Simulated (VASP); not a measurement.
# K3Sr (Fm-3m) in VASP: further runs

The runs below take K3Sr through relaxation of cell and atoms, with PBEsol+D3(BJ), LDA, PBEsol.

Everything below comes from runs of VASP 6.6.1. Logs are shortened: lines on timing, memory, paths and dates and some standing lists are left out, and cuts for length are marked.

## (1) The cell of the first run

It takes space group Fm-3m (No. 225, cubic). Conventional cell: a = 10.332 Å, b = 10.332 Å, c = 10.332 Å, α = 90.00°, β = 90.00°, γ = 90.00°. Within 5.9 Å of K (site symmetry -43m) lie 10 K at 4.47 to 5.17 Å and 4 Sr at 4.47 Å. K (site symmetry m-3m) has 8 K at 4.47 Å and 6 Sr at 5.17 Å within 5.9 Å. Sr (site symmetry m-3m) has 14 K at 4.47 to 5.17 Å within 5.9 Å.

## (2) Relaxation of cell and atoms, PBEsol+D3(BJ)

Contents of INCAR:

```
SYSTEM = K3Sr
ALGO = Normal ; EDIFF = 1E-6
EDIFFG = -0.01 ; ENCUT = 600
GGA = PS ; IBRION = 2
ISIF = 3 ; ISMEAR = 1
IVDW = 12 ; LASPH = .True.
LCHARG = .False. ; LREAL = .False.
LWAVE = .False. ; NELM = 60
NSW = 100 ; PREC = Accurate
SIGMA = 0.1
```

Contents of KPOINTS:

```
k-points
0
Gamma
  4 4 4
  0 0 0
```

Contents of POSCAR:

```
K3Sr
1.0
    0.0000000000      5.1658560000      5.1658560000
    5.1658560000      0.0000000000      5.1658560000
    5.1658560000      5.1658560000      0.0000000000
K Sr
3 1
Direct
    0.2500000000      0.2500000000      0.2500000000
    0.7500000000      0.7500000000      0.7500000000
    0.5000000000      0.5000000000      0.5000000000
    0.0000000000      0.0000000000      0.0000000000
```

Potentials or basis: VASP PAW PBE potentials, release 64 (K_sv, Sr_sv).

Launch:

```
> cat potpaw_PBE.64/K_sv/POTCAR potpaw_PBE.64/Sr_sv/POTCAR > POTCAR
> mpirun -np 1 vasp_std > vasp.out
```

OUTCAR:

```text
SYSTEM = K3Sr
   EDIFF = 1E-6
   EDIFFG = -0.01
   ENCUT = 600
   GGA = PS
   IBRION = 2
   ISIF = 3
   ISMEAR = 1
   IVDW = 12
   LASPH = .True.
   LREAL = .False.
   NELM = 60
   NSW = 100
   PREC = Accurate
 IVDW          = 12

 ion  position               nearest neighbor table
   1  0.250  0.250  0.250-
   2  0.750  0.750  0.750-
   3  0.500  0.500  0.500-
   4  0.000  0.000  0.000-

  LATTYP: Found a face centered cubic cell.
 ALAT       =    10.3317120000

  Lattice vectors:

 A1 = (   0.0000000000,   5.1658560000,   5.1658560000)
 A2 = (   5.1658560000,   0.0000000000,   5.1658560000)
 A3 = (   5.1658560000,   5.1658560000,   0.0000000000)

Analysis of symmetry for initial positions (statically):
=====================================================================
 Subroutine PRICEL returns:
 Original cell was already a primitive cell.

 Routine SETGRP: Setting up the symmetry group for a
 face centered cubic supercell.

 Subroutine GETGRP returns: Found 48 space group operations
 (whereof 48 operations were pure point group operations)
 out of a pool of 48 trial point group operations.

The static configuration has the point symmetry O_h .

Analysis of symmetry for dynamics (positions and initial velocities):
=====================================================================
 Subroutine PRICEL returns:
 Original cell was already a primitive cell.

 Routine SETGRP: Setting up the symmetry group for a
 face centered cubic supercell.

 Subroutine GETGRP returns: Found 48 space group operations
 (whereof 48 operations were pure point group operations)
 out of a pool of 48 trial point group operations.

The dynamic configuration has the point symmetry O_h .

 Subroutine INISYM returns: Found 48 space group operations
 (whereof 48 operations are pure point group operations),
 and found     1 'primitive' translations

----------------------------------------------------------------------------------------

                                     Primitive cell

  volume of cell :     275.7128

  direct lattice vectors                    reciprocal lattice vectors
     0.000000000  5.165856000  5.165856000    -0.096789380  0.096789380  0.096789380
     5.165856000  0.000000000  5.165856000     0.096789380 -0.096789380  0.096789380
     5.165856000  5.165856000  0.000000000     0.096789380  0.096789380 -0.096789380

  length of vectors
     7.305623616  7.305623616  7.305623616     0.167644124  0.167644124  0.167644124

  position of ions in fractional coordinates (direct lattice)
     0.250000000  0.250000000  0.250000000
     0.750000000  0.750000000  0.750000000
     0.500000000  0.500000000  0.500000000
     0.000000000  0.000000000  0.000000000

  ion indices of the primitive-cell ions
   primitive index   ion index
                 1           1
                 2           2
                 3           3
                 4           4

----------------------------------------------------------------------------------------

 KPOINTS: k-points

Automatic generation of k-mesh.
 Grid dimensions read from file:
 generate k-points for:    4    4    4

 Generating k-lattice:

  Cartesian coordinates                     Fractional coordinates (reciprocal lattice)
    -0.024197345  0.024197345  0.024197345     0.250000000  0.000000000  0.000000000
     0.024197345 -0.024197345  0.024197345     0.000000000  0.250000000  0.000000000
     0.024197345  0.024197345 -0.024197345     0.000000000  0.000000000  0.250000000

  Length of vectors
     0.041911031  0.041911031  0.041911031

  Shift w.r.t. Gamma in fractional coordinates (k-lattice)
     0.000000000  0.000000000  0.000000000

 Subroutine IBZKPT returns following result:
 ===========================================

 Found      8 irreducible k-points:

 Following reciprocal coordinates:
            Coordinates               Weight
  0.000000  0.000000  0.000000      1.000000
  0.250000  0.000000  0.000000      8.000000
  0.500000  0.000000  0.000000      4.000000
  0.250000  0.250000  0.000000      6.000000
  0.500000  0.250000  0.000000     24.000000
 -0.250000  0.250000  0.000000     12.000000
  0.500000  0.500000  0.000000      3.000000
 -0.250000  0.500000  0.250000      6.000000
   k-points           NKPTS =      8   k-points in BZ     NKDIM =      8   number of bands    NBANDS=     22
   number of dos      NEDOS =    301   number of ions     NIONS =      4
   total plane-waves  NPLWV = 216000
   dimension x,y,z NGX =    60 NGY =   60 NGZ =   60
   dimension x,y,z NGXF=   120 NGYF=  120 NGZF=  120
   ions per type =               3   1
   NGX,Y,Z   is equivalent  to a cutoff of  13.65, 13.65, 13.65 a.u.
   NGXF,Y,Z  is equivalent  to a cutoff of  27.31, 27.31, 27.31 a.u.
 SYSTEM =  K3Sr
   PREC   = accura    normal or accurate (medium, high low for compatibility)
   ISTART =      0    job   : 0-new  1-cont  2-samecut
   ICHARG =      2    charge: 1-file 2-atom 10-const
   ISPIN  =      1    spin polarized calculation?
   LNONCOLLINEAR =      F non collinear calculations
   LSORBIT =      F    spin-orbit coupling
   LASPH  =      T    aspherical Exc in radial PAW
   ENCUT  =  600.0 eV  44.10 Ry    6.64 a.u.  14.59 14.59 14.59*2*pi/ulx,y,z
   NELM   =     60;   NELMIN=  2; NELMDL= -5     # of ELM steps
   EDIFF  = 0.1E-05   stopping-criterion for ELM
   LREAL  =      F    real-space projection
   EDIFFG = -.1E-01   stopping-criterion for IOM
   NSW    =    100    number of steps for IOM
   IBRION =      2    ionic relax: 0-MD 1-quasi-New 2-CG
   NFREE  =      1    steps in history (QN), initial steepest desc. (CG)
   ISIF   =      3    stress and relaxation
   ISYM   =      2    0-nonsym 1-usesym 2-fastsym
   POTIM  = 0.5000    time-step for ionic-motion
   TEBEG  =    0.0;   TEEND  =   0.0 temperature during run
   PSTRESS=    0.0 pullay stress
   NELECT =      37.0000    total number of electrons
   NUPDOWN=      -1.0000    fix difference up-down
   EMIN   =  10.00;   EMAX   =-10.00  energy-range for DOS
   EFERMI =   0.00;   METHOD = LEGACY
   ISMEAR =     1;   SIGMA  =   0.10  broadening in eV -4-tet -1-fermi 0-gaus
   EFERMI_NEDOS =   21; number of points for ismear=-14 and -15
   IALGO  =     38    algorithm
   IMIX   =      4    mixing-type and parameters
     AMIX     =   0.40;   BMIX     =  1.00
     AMIX_MAG =   1.60;   BMIX_MAG =  1.00
  volume/ion in A,a.u.               =      68.93       465.15
  Fermi-wavevector in a.u.,A,eV,Ry     =   0.838153  1.583879  9.558090  0.702500
  Thomas-Fermi vector in A             =   1.952160
   LORBIT       =      0    0 simple, 1 ext, 2 COOP (PROOUT), +10 PAW based schemes
   GGA     = PS    functional components
   LHFCALC =     F    Hartree Fock is set to
   AEXX    =    0.0000 exact exchange contribution
   IVDW    =    12    specifies the selected vdW correction
   LEPSILON=     F    determine dielectric tensor
   LRPA    =     F    only Hartree local field effects (RPA)
 conjugate gradient relaxation of ions
 non-spin polarized calculation
 Methfessel and Paxton  Order N= 1 SIGMA  =   0.10
  energy-cutoff  :      600.00
  volume of cell :      275.71
 maximum number of plane-waves:      9257
 NGX is ok and might be reduce to    60
   NGX = 29   NGY = 29   NGZ = 29

--------------------------------------- Ionic step        1  -------------------------------------------

 number of electron      37.0000002 magnetization

 Free energy of the ion-electron system (eV)
  ---------------------------------------------------
  ext. energy  EPLUGINS =         0.00000000
  ---------------------------------------------------
  free energy    TOTEN  =        -4.76427230 eV

  energy without entropy =       -4.75430246  energy(sigma->0) =       -4.76094902

------------------------ aborting loop because EDIFF is reached ----------------------------------------

 Edisp (eV)   -0.56995

 E8    (eV) :    -0.4283

  FORCE on cell =-STRESS in cart. coord.  units (eV):
  Direction    XX          YY          ZZ          XY          YZ          ZX
  --------------------------------------------------------------------------------------
  -------------------------------------------------------------------------------------
  Total      -0.91865    -0.91865    -0.91865     0.00000     0.00000    -0.00000
  in kB      -5.33829    -5.33829    -5.33829     0.00000     0.00000    -0.00000
  external pressure =       -5.34 kB  Pullay stress =        0.00 kB

 VOLUME and BASIS-vectors are now :
 -----------------------------------------------------------------------------
  energy-cutoff  :      600.00
  volume of cell :      275.71
      direct lattice vectors                 reciprocal lattice vectors
     0.000000000  5.165856000  5.165856000    -0.096789380  0.096789380  0.096789380
     5.165856000  0.000000000  5.165856000     0.096789380 -0.096789380  0.096789380
     5.165856000  5.165856000  0.000000000     0.096789380  0.096789380 -0.096789380
[... 85 lines left out ...]
 POSITION                                       TOTAL-FORCE (eV/Angst)
 -----------------------------------------------------------------------------------
      2.49958      2.49958      2.49958         0.000000      0.000000     -0.000000
      7.49875      7.49875      7.49875        -0.000000     -0.000000      0.000000
      4.99917      4.99917      4.99917         0.000000      0.000000      0.000000
      0.00000      0.00000      0.00000         0.000000      0.000000      0.000000
 -----------------------------------------------------------------------------------
    total drift:                                0.000000     -0.000000     -0.000000

  FREE ENERGIE OF THE ION-ELECTRON SYSTEM (eV)
  ---------------------------------------------------
  free  energy   TOTEN  =        -5.3865153327 eV

  energy  without entropy=       -5.3756016367  energy(sigma->0) =       -5.38287743

--------------------------------------- Ionic step        4  -------------------------------------------

 number of electron      37.0000001 magnetization

 Free energy of the ion-electron system (eV)
  ---------------------------------------------------
  ext. energy  EPLUGINS =         0.00000000
  ---------------------------------------------------
  free energy    TOTEN  =        -4.74973461 eV

  energy without entropy =       -4.73863163  energy(sigma->0) =       -4.74603362

 E-fermi :   0.3565     XC(G=0):  -6.4168

 val. band max:        0.3264323365   @ k =   0.5000   0.2500   0.0000
 cond. band min:       0.3604212882   @ k =   0.2500   0.0000   0.0000
 fundamental gap:      0.0339889517
 Fermi energy:         0.3564757530

 k-point     1 :       0.0000    0.0000    0.0000
  band No.  band energies     occupation
      1     -37.0474      2.00000
      2     -31.2419      2.00000
      3     -31.1550      2.00000
      4     -31.1537      2.00000
      5     -19.0096      2.00000
      6     -19.0096      2.00000
[... 14 lines left out ...]
     21       1.2930     -0.00000
     22       1.2930     -0.00000
[... 199 lines left out ...]
 POSITION                                       TOTAL-FORCE (eV/Angst)
 -----------------------------------------------------------------------------------
      2.48768      2.48768      2.48768        -0.000000      0.000000      0.000000
      7.46303      7.46303      7.46303        -0.000000     -0.000000     -0.000000
      4.97535      4.97535      4.97535         0.000000     -0.000000      0.000000
      0.00000      0.00000      0.00000         0.000000     -0.000000      0.000000
 -----------------------------------------------------------------------------------
    total drift:                                0.000000     -0.000000     -0.000000

  FREE ENERGIE OF THE ION-ELECTRON SYSTEM (eV)
  ---------------------------------------------------
  free  energy   TOTEN  =        -5.3874174255 eV

  energy  without entropy=       -5.3763144361  energy(sigma->0) =       -5.38371643

 reached required accuracy - stopping structural energy minimisation
```

It took 6.2 min on 1 thread of AMD EPYC 7R13, shared host; peak memory 0.52 GiB.

What came out:

- Free energy: -5.3874 eV
- Relaxed volume: 61.58 Å³/atom
- Relaxed cell: a = 7.036 Å, b = 7.036 Å, c = 7.036 Å, α = 60.00°, β = 60.00°, γ = 60.00°
- Space group after relaxing (to 0.1 Å): Fm-3m (No. 225)
- Energy gained by relaxing: 13.3 meV/atom
- Ionic steps: 4
- Pressure after relaxing: 0.0 GPa
- Band gap on the k mesh: zero (an odd number of electrons rules out a gap without spin polarisation)
- Dispersion energy per atom: -0.159 eV

Step by step:
| step | energy change (eV) | largest force (eV/Å) | pressure (GPa) | volume (Å³) |
| --- | --- | --- | --- | --- |
| 1 | 0.0000 | 0.0000 | -0.53 | 275.71 |
| 2 | -0.0264 | 0.0000 | -0.40 | 266.65 |
| 3 | -0.0523 | 0.0000 | -0.08 | 249.87 |
| 4 | -0.0532 | 0.0000 | 0.00 | 246.32 |

Final structure:
```
CELL_PARAMETERS angstrom
0.00000 4.97535 4.97535
4.97535 0.00000 4.97535
4.97535 4.97535 0.00000
ATOMIC_POSITIONS crystal
K 0.25000 0.25000 0.25000
K 0.75000 0.75000 0.75000
K 0.50000 0.50000 0.50000
Sr 0.00000 0.00000 0.00000
```

Levels at points of the mesh, in eV from the Fermi level:
| k point | band 15 | band 16 | band 17 | band 18 | band 19 | band 20 | band 21 | band 22 |
| --- | --- | --- | --- | --- | --- | --- | --- | --- |
| (0.00, 0.00, 0.00) | -15.05 | -15.05 | -2.68 | 0.90 | 0.90 | 0.90 | 0.94 | 0.94 |
| (0.50, 0.00, 0.00) | -15.06 | -15.06 | -1.62 | -1.13 | 0.77 | 0.77 | 1.03 | 1.11 |
| (0.50, 0.50, 0.00) | -15.06 | -15.06 | -1.24 | -0.80 | 0.01 | 0.09 | 0.67 | 0.67 |

Caveat: the PAW data sets were made with another functional, which shifts forces and pressure a little.

## (3) Relaxation of cell and atoms, LDA

Contents of INCAR:

```
SYSTEM = K3Sr
PREC = Accurate ; ENCUT = 600
EDIFF = 1E-7 ; ISMEAR = 1
SIGMA = 0.1 ; LREAL = .False.
LASPH = .True. ; NELM = 60
ALGO = Normal ; ISIF = 3
LWAVE = .False. ; LCHARG = .False.
GGA = CA ; IBRION = 2
NSW = 100 ; EDIFFG = -0.01
```

Contents of KPOINTS:

```
regular mesh
0
Gamma
  4 4 4
  0 0 0
```

POSCAR is that of step 2.

Potentials or basis: VASP PAW LDA potentials, release 64 (K_sv, Sr_sv).

Launch:

```
> cat potpaw_LDA.64/K_sv/POTCAR potpaw_LDA.64/Sr_sv/POTCAR > POTCAR
> mpirun -np 1 vasp_std > vasp.out
```

It took 7.5 min on 1 thread of AMD EPYC 7R13, shared host; peak memory 0.36 GiB.

The run converged. Its results:

- Free energy: -4.9120 eV
- Relaxed volume: 60.42 Å³/atom
- Relaxed cell: a = 6.992 Å, b = 6.992 Å, c = 6.992 Å, α = 60.00°, β = 60.00°, γ = 60.00°
- Space group after relaxing (to 0.1 Å): Fm-3m (No. 225)
- Energy gained by relaxing: 17.8 meV/atom
- Ionic steps: 4
- Pressure after relaxing: 0.0 GPa
- Band gap on the k mesh: zero (an odd number of electrons rules out a gap without spin polarisation)

The path:
| step | energy change (eV) | largest force (eV/Å) | pressure (GPa) | volume (Å³) |
| --- | --- | --- | --- | --- |
| 1 | 0.0000 | 0.0000 | -0.62 | 275.71 |
| 2 | -0.0353 | 0.0000 | -0.47 | 265.28 |
| 3 | -0.0702 | 0.0000 | -0.10 | 246.09 |
| 4 | -0.0714 | 0.0000 | 0.01 | 241.70 |

Final structure:
```
K Sr
1.0
     0.00000    4.94402    4.94402
     4.94402    0.00000    4.94402
     4.94402    4.94402    0.00000
K Sr
3 1
Direct
  0.25000 0.25000 0.25000
  0.75000 0.75000 0.75000
  0.50000 0.50000 0.50000
  0.00000 0.00000 0.00000
```

Levels at points of the mesh, in eV from the Fermi level:
| k point | band 14 | band 15 | band 16 | band 17 | band 18 | band 19 | band 20 | band 21 | band 22 |
| --- | --- | --- | --- | --- | --- | --- | --- | --- | --- |
| (0.00, 0.00, 0.00) | -15.06 | -15.06 | -15.06 | -2.71 | 0.89 | 0.89 | 0.89 | 0.91 | 0.91 |
| (0.50, 0.00, 0.00) | -15.07 | -15.06 | -15.06 | -1.63 | -1.14 | 0.77 | 0.77 | 0.98 | 1.15 |
| (0.50, 0.50, 0.00) | -15.07 | -15.06 | -15.06 | -1.25 | -0.80 | -0.03 | 0.04 | 0.74 | 0.74 |

## (4) Relaxation of cell and atoms, PBEsol

Contents of INCAR:

```
PREC     = Accurate       # precision mode
ENCUT    = 600            # plane-wave cutoff, eV
EDIFF    = 1E-6           # SCF threshold, eV
ISMEAR   = 1              # smearing method
SIGMA    = 0.1            # smearing width, eV
LREAL    = F              # projectors in reciprocal space
LASPH    = T              # aspherical terms in the spheres
NELM     = 100            # most SCF steps
ALGO     = Normal         # electronic algorithm
ISIF     = 3              # what is computed and relaxed
LWAVE    = F              # write WAVECAR
LCHARG   = F              # write CHGCAR
GGA      = PS             # functional
IBRION   = 2              # ionic algorithm
NSW      = 100            # ionic steps
EDIFFG   = -0.01          # ionic threshold
```

Contents of KPOINTS:

```
Automatic mesh
0
Gamma
  4 4 4
```

POSCAR is that of step 3.

Potentials or basis: VASP PAW PBE potentials, release 64 (K_sv, Sr_sv).

Launch:

```
> cat potpaw_PBE.64/K_sv/POTCAR potpaw_PBE.64/Sr_sv/POTCAR > POTCAR
> mpirun -np 1 vasp_std > vasp.out
```

It took 6.8 min on 1 thread of AMD EPYC 7R13, shared host; peak memory 0.5 GiB.

Results (log left out):

* Free energy: -4.7719 eV
* Relaxed volume: 66.09 Å³/atom
* Relaxed cell: a = 7.204 Å, b = 7.204 Å, c = 7.204 Å, α = 60.00°, β = 60.00°, γ = 60.00°
* Space group after relaxing (to 0.1 Å): Fm-3m (No. 225)
* Energy gained by relaxing: 1.9 meV/atom
* Ionic steps: 4
* Pressure after relaxing: 0.0 GPa
* Band gap on the k mesh: zero (an odd number of electrons rules out a gap without spin polarisation)

The path:
```
step  energy change (eV)  largest force (eV/Å)  pressure (GPa)  volume (Å³)
   1              0.0000                0.0000           -0.21       275.71
   2             -0.0039                0.0000           -0.15       272.15
   3             -0.0075                0.0000            0.03       262.94
   4             -0.0076                0.0000           -0.01       264.34
```

Final structure:
```xyz
4
Lattice="0.0000 5.0938 5.0938 5.0938 0.0000 5.0938 5.0938 5.0938 0.0000" Properties=species:S:1:pos:R:3 pbc="T T T"
K     2.5469    2.5469    2.5469
K     7.6407    7.6407    7.6407
K     5.0938    5.0938    5.0938
Sr    0.0000    0.0000    0.0000
```

Levels at points of the mesh, in eV from the Fermi level:
```
           k point  band 15  band 16  band 17  band 18  band 19  band 20  band 21  band 22
(0.00, 0.00, 0.00)   -15.10   -15.10    -2.57     0.90     0.90     0.90     0.99     0.99
(0.50, 0.00, 0.00)   -15.10   -15.10    -1.58    -1.09     0.78     0.78     0.99     1.08
(0.50, 0.50, 0.00)   -15.10   -15.10    -1.23    -0.77     0.03     0.12     0.62     0.62
```

Caveat: the PAW data sets were made with another functional, which shifts forces and pressure a little.

## (5) The runs side by side

| level | potentials or basis | gap on the mesh (eV) | pressure (GPa) | relaxed volume (Å³/atom) |
| --- | --- | --- | --- | --- |
| PBEsol+D3(BJ) | VASP PAW PBE potentials, release 64 (K_sv, Sr_sv) | none | 0.0 | 61.58 |
| LDA | VASP PAW LDA potentials, release 64 (K_sv, Sr_sv) | none | 0.0 | 60.42 |
| PBEsol | VASP PAW PBE potentials, release 64 (K_sv, Sr_sv) | none | 0.0 | 66.09 |

Alike in all rows: task relaxation of cell and atoms; no spin polarisation; cell relaxed; k mesh 4 × 4 × 4; cutoff (eV) 600; smearing methfessel-paxton 0.1 eV.

Caveats: the PAW data sets were made with another functional, which shifts forces and pressure a little (at least some runs).

Absolute energies hang on the potentials; compare differences alone.

The gap in the log of VASP goes by the Fermi energy; the results here count the filled bands.